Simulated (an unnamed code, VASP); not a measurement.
# Cross-check of SnO2 between VASP and the unnamed code, part 2 of 2

One calculation is typed for both programs; each brings its own data sets. How far apart do they land? The cell is taken from a series of runs on this material, whose earlier steps may have relaxed, scaled, displaced or heated it; both programs get it as it stands.

VASP 6.6.1 and the unnamed code.

So far. Step 2 (VASP: single point, PBE): The run ends at a pressure of -0.12 GPa, with forces up to 0.066 eV/Å.

**6. VASP: single point, r2SCAN**

Level of this step: r2SCAN; plane waves and PAW (Sn_d, O) (VASP).

The same cell, functional and mesh now go to VASP, with its own data sets.

The input, INCAR:

```
SYSTEM = SnO2
PREC = Accurate
ENCUT = 660
EDIFF = 1E-06
NELM = 120
ISMEAR = 0
SIGMA = 0.01
LREAL = .FALSE.
ALGO = Normal
METAGGA = R2SCAN
LASPH = .TRUE.
NBANDS = 32
LORBIT = 11
LWAVE = .FALSE.
LCHARG = .FALSE.
ISIF = 2
GGA_COMPAT = .FALSE.
EFERMI = MIDGAP
LMIXTAU = .TRUE.
KPAR = 2
```

The input, POSCAR:

```
SnO2
1.0
    4.7880040000      0.0000000000      0.0000000000
    0.0000000000      4.8665820000      0.0000000000
    0.0000000000      0.0000000000      3.2408980000
Sn O
2 4
Direct
    0.5000000000      0.5000000000      0.5000000000
    0.0000000000      0.0000000000      0.0000000000
    0.2918550000      0.3210420000      0.0000000000
    0.7918550000      0.1789580000      0.5000000000
    0.2081450000      0.8210420000      0.5000000000
    0.7081450000      0.6789580000      0.0000000000
```

The input, KPOINTS:

```
Automatic mesh
0
Gamma
6 6 8
0 0 0
```

The projector-augmented-wave data sets are Sn_d and O (PBE family, release 64).

Command:

```console
$ mpirun -np 2 vasp_std
```

Numbers of over 12 decimals in the logs are rounded to 6 here.

What it wrote:

```text
[banner, memory and clock lines left out]
running    2 mpi-ranks, on    1 nodes
[...]
|                                                                             |
|               ----> ADVICE to this user running VASP <----                  |
|                                                                             |
|     You enforced a specific xc type in the INCAR file but a different       |
|     [... a line on the potential file left out ...]
|     I HOPE YOU KNOW WHAT YOU ARE DOING!                                     |
|                                                                             |

 LDA part: xc-table for (None), standard interpolation
 POSCAR, INCAR and KPOINTS ok, starting setup
[...]
entering main loop
       N       E                     dE             d eps       ncg     rms          rms(c)
DAV:   1     0.656064086754E+03    0.65606E+03   -0.30565E+04  5592   0.295E+03
DAV:   2     0.102197657134E+02   -0.64584E+03   -0.61761E+03  5624   0.751E+02
DAV:   3    -0.973032509455E+02   -0.10752E+03   -0.10570E+03  5736   0.243E+02
DAV:   4    -0.103174419838E+03   -0.58712E+01   -0.58367E+01  6264   0.611E+01
[...]
DAV:  20    -0.845792382875E+02   -0.51130E-05   -0.12778E-06  4336   0.105E-02    0.295E-03
DAV:  21    -0.845792399014E+02   -0.16139E-05   -0.56574E-07  3776   0.813E-03    0.147E-03
DAV:  22    -0.845792401511E+02   -0.24969E-06   -0.45863E-07  3568   0.722E-03
   1 F= -.84579240E+02 E0= -.84579240E+02  d E =0.000000E+00
```

OUTCAR, selected parts (step 6):

```text
  Total       -3.2239841     -3.3825236     -3.9718537      0.0000000      0.0000000      0.0000000
  in kB      -68.4005454    -71.7641430    -84.2674623      0.0000000      0.0000000      0.0000000
  external PRESSURE =     -74.8107169 kB  Pullay stress =       0.0000000 kB

 POSITION                                       TOTAL-FORCE (eV/Angst)
 -----------------------------------------------------------------------------------
      2.39400      2.43329      1.62045         0.000000      0.000000      0.000000
      0.00000      0.00000      0.00000         0.000000      0.000000      0.000000
      1.39740      1.56238      0.00000         0.101764     -0.060065     -0.000000
      3.79140      0.87091      1.62045         0.101764      0.060065     -0.000000
      0.99660      3.99567      1.62045        -0.101764     -0.060065      0.000000
      3.39060      3.30420      0.00000        -0.101764      0.060065      0.000000
 -----------------------------------------------------------------------------------
    total drift:                               -0.000000      0.000000     -0.000000

  FREE ENERGIE OF THE ION-ELECTRON SYSTEM (eV)
  ---------------------------------------------------
  free  energy   TOTEN  =       -84.5792401511 eV

  energy  without entropy=      -84.5792401511  energy(sigma->0) =      -84.57924015

[... 1 part as in an earlier step ...]

[... 2 further parts left out ...]
[key lines of the parts left out:]
E-fermi :   5.7283
```

The run ends at a pressure of -7.48 GPa, with forces up to 0.12 eV/Å.

**7. Side by side**

What differs besides the data sets and the points named for the pairs above, as far as they apply: VASP keeps PBE cores, the unnamed code makes them for the functional; fixed occupations in the unnamed code, narrow Gaussian smearing in VASP; the cutoff is 500 eV in the unnamed code and 660 eV in VASP. Total energies have different zeros and are not compared.

The two programs side by side:

| quantity | unnamed code | VASP | difference |
| --- | --- | --- | --- |
| pressure (GPa) | -8.19 | -7.48 | -0.71 |
| gap on the k mesh (eV) | 1.399 | 1.419 | -0.021 |

Forces (eV/Å; atoms numbered as in POSCAR):

| atom | unnamed code x, y, z | VASP x, y, z |
| --- | --- | --- |
| Sn1 | 0.000, 0.000, 0.000 | 0.000, 0.000, 0.000 |
| Sn2 | 0.000, 0.000, 0.000 | 0.000, 0.000, 0.000 |
| O3 | 0.126, -0.044, 0.000 | 0.102, -0.060, 0.000 |
| O4 | 0.126, 0.044, 0.000 | 0.102, 0.060, 0.000 |
| O5 | -0.126, -0.044, 0.000 | -0.102, -0.060, 0.000 |
| O6 | -0.126, 0.044, 0.000 | -0.102, 0.060, 0.000 |

The forces differ by 14 meV/Å r.m.s., which is 24.7 % of the r.m.s. force of 0.056 eV/Å (both taken over all components). A gap on the mesh is an upper bound, since the band edges may lie between its points.

**8. The unnamed code: single point, PBE, spin-orbit coupling**

With cell and atoms fixed, the geometry can't cause a difference; cores, projectors, grids and the points listed under the comparison can.

The cell is taken from a series of runs on this material, whose earlier steps may have relaxed, scaled, displaced or heated it; both programs get it as it stands.

The input, input.yaml:

```yaml
crystal:
  lattice:
    - [4.788004, 0.0, 0.0]
    - [0.0, 4.866582, 0.0]
    - [0.0, 0.0, 3.240898]
  atoms:
    - { symbol: Sn, position: [0.5, 0.5, 0.5] }
    - { symbol: Sn, position: [0.0, 0.0, 0.0] }
    - { symbol: O, position: [0.291855, 0.321042, 0.0] }
    - { symbol: O, position: [0.791855, 0.178958, 0.5] }
    - { symbol: O, position: [0.208145, 0.821042, 0.5] }
    - { symbol: O, position: [0.708145, 0.678958, 0.0] }
kpoints:
  mp_grid: { grid: [6, 6, 8] }
  band_path:
    path:
      - [0.0, 0.0, 0.0]
      - [0.5, 0.0, 0.0]
      - [0.5, 0.5, 0.0]
      - [0.0, 0.5, 0.0]
      - [0.0, 0.0, 0.5]
      - [0.5, 0.0, 0.5]
      - [0.5, 0.5, 0.5]
      - [0.0, 0.5, 0.5]
      - [0.05, 0.0, 0.0]
    npoints: 1
hamiltonian:
  xc: pbe
scf:
  occupations: { method: fermi_dirac, width: 0.02 }
  n_extra_bands: 12
magnetization:
  noncollinear: true
  spin_orbit: true
output:
  forces: true
  stress: true
  eigenvalues: true
```

What it wrote:

```text
[...]
GPUs: using 1 of 1 available (devices: 1).
[...]
non-collinear run that drives no moment, with spin-orbit: no starting moment large enough to seed its density (crystal.atoms[].spin), no starting occupations that ask for one, no magnetisation constraint and no magnetic field, so the semilocal B_xc is pinned to zero
[...]
k-point 1: bands = [... 48 lower, 8.0561, 8.0561, 8.5660, 8.5660, 10.4107, 10.4107, 14.6669, 14.6669, ... 8 higher]
  k-point 2: bands = [... 48 lower, 7.9827, 7.9827, 8.2507, 8.2507, 11.9769, 11.9769, 15.0520, 15.0520, ... 8 higher]
  k-point 79: bands = [... 48 lower, 7.9749, 7.9749, 7.9749, 7.9749, 13.0712, 13.0712, 13.0712, 13.0712, ... 8 higher]
[key lines of the parts left out:]
SCF converged after 8 iterations
Magnetization: |M| = 0.0000 μB,  M = (+0.0000, +0.0000, +0.0000) μB
Free energy (F): -14322.216308 eV
Fermi energy:    9.040954 eV
P = ⅓ Tr σ = -0.5884 GPa (-5.884 kbar)
```

The job ended after 9.3 s (1 × NVIDIA H100 80GB HBM3 (shared by up to 3 runs) with 3 threads of AMD EPYC 7R13 (Zen 3), shared host).

**9. VASP: single point, PBE, spin-orbit coupling**

The same cell, functional, mesh and smearing now go to VASP, with its own data sets.

The input, INCAR:

```
SYSTEM = SnO2
PREC = Accurate
ENCUT = 600
EDIFF = 1E-06
NELM = 200
ISMEAR = -1
SIGMA = 0.02
LREAL = .FALSE.
ALGO = Normal
GGA = PE
LNONCOLLINEAR = .TRUE.
MAGMOM = 0 0 0 0 0 0 0 0 0 0 0 0 0 0 0 0 0 0
NBANDS = 64
GGA_COMPAT = .FALSE.
LASPH = .TRUE.
LSORBIT = .TRUE.
LORBIT = 11
LWAVE = .FALSE.
LCHARG = .FALSE.
ISIF = 2
EFERMI = MIDGAP
KPAR = 2
```

POSCAR is that of step 6.

KPOINTS is that of step 6.

Command:

```console
$ mpirun -np 2 vasp_ncl
```

What it wrote:

```text
[... set-up lines as in an earlier step ...]
 entering main loop
       N       E                     dE             d eps       ncg     rms          rms(c)
DAV:   1     0.848233607055E+03    0.84823E+03   -0.26098E+04 11848   0.276E+03
DAV:   2     0.145457450186E+03   -0.70278E+03   -0.66541E+03 10728   0.856E+02
DAV:   3    -0.271139997905E+02   -0.17257E+03   -0.16785E+03 11184   0.296E+02
DAV:   4    -0.429853520013E+02   -0.15871E+02   -0.15689E+02 12656   0.980E+01
[...]
DAV:  12    -0.373808644727E+02    0.14473E-04   -0.21988E-04 14952   0.202E-01    0.600E-03
DAV:  13    -0.373808664148E+02   -0.19420E-05   -0.31861E-05 14488   0.501E-02    0.602E-03
DAV:  14    -0.373808659886E+02    0.42619E-06   -0.22328E-06 10120   0.137E-02
   1 F= -.37380866E+02 E0= -.37380866E+02  d E =-.165557E-10  mag=     0.0000    -0.0000    -0.0000
```

OUTCAR, selected parts (step 9):

```text
  Total       -0.0214139     -0.1199106     -0.0974952     -0.0000000      0.0000000      0.0000000
  in kB       -0.4543209     -2.5440428     -2.0684728     -0.0000000      0.0000000      0.0000000
  external PRESSURE =      -1.6889455 kB  Pullay stress =       0.0000000 kB

 POSITION                                       TOTAL-FORCE (eV/Angst)
 -----------------------------------------------------------------------------------
      2.39400      2.43329      1.62045         0.000000     -0.000000      0.000000
      0.00000      0.00000      0.00000         0.000000     -0.000000      0.000000
      1.39740      1.56238      0.00000         0.047031     -0.046547      0.000000
      3.79140      0.87091      1.62045         0.047031      0.046547      0.000000
      0.99660      3.99567      1.62045        -0.047031     -0.046547      0.000000
      3.39060      3.30420      0.00000        -0.047031      0.046547      0.000000
 -----------------------------------------------------------------------------------
    total drift:                               -0.000000     -0.000000      0.000000

  FREE ENERGIE OF THE ION-ELECTRON SYSTEM (eV)
  ---------------------------------------------------
  free  energy   TOTEN  =       -37.3808659886 eV

  energy  without entropy=      -37.3808659886  energy(sigma->0) =      -37.38086599

 magnetization (x)
# of ion       s       p       d       tot
------------------------------------------
    1        0.000   0.000   0.000   0.000
    2        0.000   0.000   0.000   0.000
    3        0.000   0.000   0.000   0.000
    4        0.000   0.000   0.000   0.000
    5        0.000   0.000   0.000   0.000
    6        0.000   0.000   0.000   0.000
--------------------------------------------------
tot          0.000   0.000   0.000   0.000

 magnetization (y)
# of ion       s       p       d       tot
------------------------------------------
    1        0.000   0.000   0.000   0.000
    2        0.000   0.000   0.000   0.000
    3        0.000   0.000   0.000   0.000
    4        0.000   0.000   0.000   0.000
    5        0.000   0.000   0.000   0.000
    6        0.000   0.000   0.000   0.000
--------------------------------------------------
tot          0.000   0.000   0.000   0.000

 magnetization (z)
# of ion       s       p       d       tot
------------------------------------------
    1        0.000   0.000  -0.000   0.000
    2       -0.000  -0.000   0.000  -0.000
    3        0.000  -0.000   0.000  -0.000
    4       -0.000   0.000   0.000   0.000
    5       -0.000   0.000   0.000   0.000
    6        0.000  -0.000   0.000  -0.000
--------------------------------------------------
tot          0.000   0.000   0.000   0.000

[... 1 part as in an earlier step ...]

[... 2 further parts left out ...]
[key lines of the parts left out:]
E-fermi :   5.8191
```

The run ends at a pressure of -0.17 GPa, with forces up to 0.066 eV/Å.

**10. Side by side**

What differs besides the data sets and the points named for the pairs above, as far as they apply: spin-orbit coupling enters by fully relativistic files in the unnamed code and inside the spheres in VASP. Total energies have different zeros and are not compared.

Compared:

| quantity | unnamed code | VASP | difference |
| --- | --- | --- | --- |
| pressure (GPa) | -0.59 | -0.17 | -0.42 |
| gap on the k mesh (eV) | 0.812 | 0.798 | +0.014 |

Forces (eV/Å; atoms numbered as in POSCAR):

| atom | unnamed code x, y, z | VASP x, y, z |
| --- | --- | --- |
| Sn1 | 0.000, 0.000, 0.000 | 0.000, 0.000, 0.000 |
| Sn2 | 0.000, 0.000, 0.000 | 0.000, 0.000, 0.000 |
| O3 | 0.062, -0.038, 0.000 | 0.047, -0.047, 0.000 |
| O4 | 0.062, 0.038, 0.000 | 0.047, 0.047, 0.000 |
| O5 | -0.062, -0.038, 0.000 | -0.047, -0.047, 0.000 |
| O6 | -0.062, 0.038, 0.000 | -0.047, 0.047, 0.000 |

The forces differ by 8.1 meV/Å r.m.s., which is 25.9 % of the r.m.s. force of 0.031 eV/Å (both taken over all components). A gap on the mesh is an upper bound, since the band edges may lie between its points.

**11. What came out**

| Property | Result |
| --- | --- |
| r.m.s. force difference (single point, PBE) | 7.8 meV/Å |
| r.m.s. force difference (single point, r2SCAN) | 14 meV/Å |
| difference in pressure (single point, r2SCAN) | -0.71 GPa |
| r.m.s. force difference (single point, PBE, spin-orbit coupling) | 8.1 meV/Å |

In words: The r.m.s. force difference is 14 meV/Å (single point, r2SCAN), beyond the 12 meV/Å picked in this series as the mark of a large difference. What causes the difference of the single point, r2SCAN pair stays open here. How closely two codes agree says nothing of how well the functional describes the real material.

[Lines on the potential files, build, host, timing and source positions are cut from VASP's logs without a mark.]

[Logs are printed without paths, hosts, clocks, repeated set-up lines and the standing remarks that a program may print on its own settings, such as how far it seeks lower states.]

[Hosts, paths, dates, database ids (printed as entryN), source tags and the programs' standing remarks are cut or masked in the printed files.]

[VASP runs that did not converge can be left out without a line of their own.]
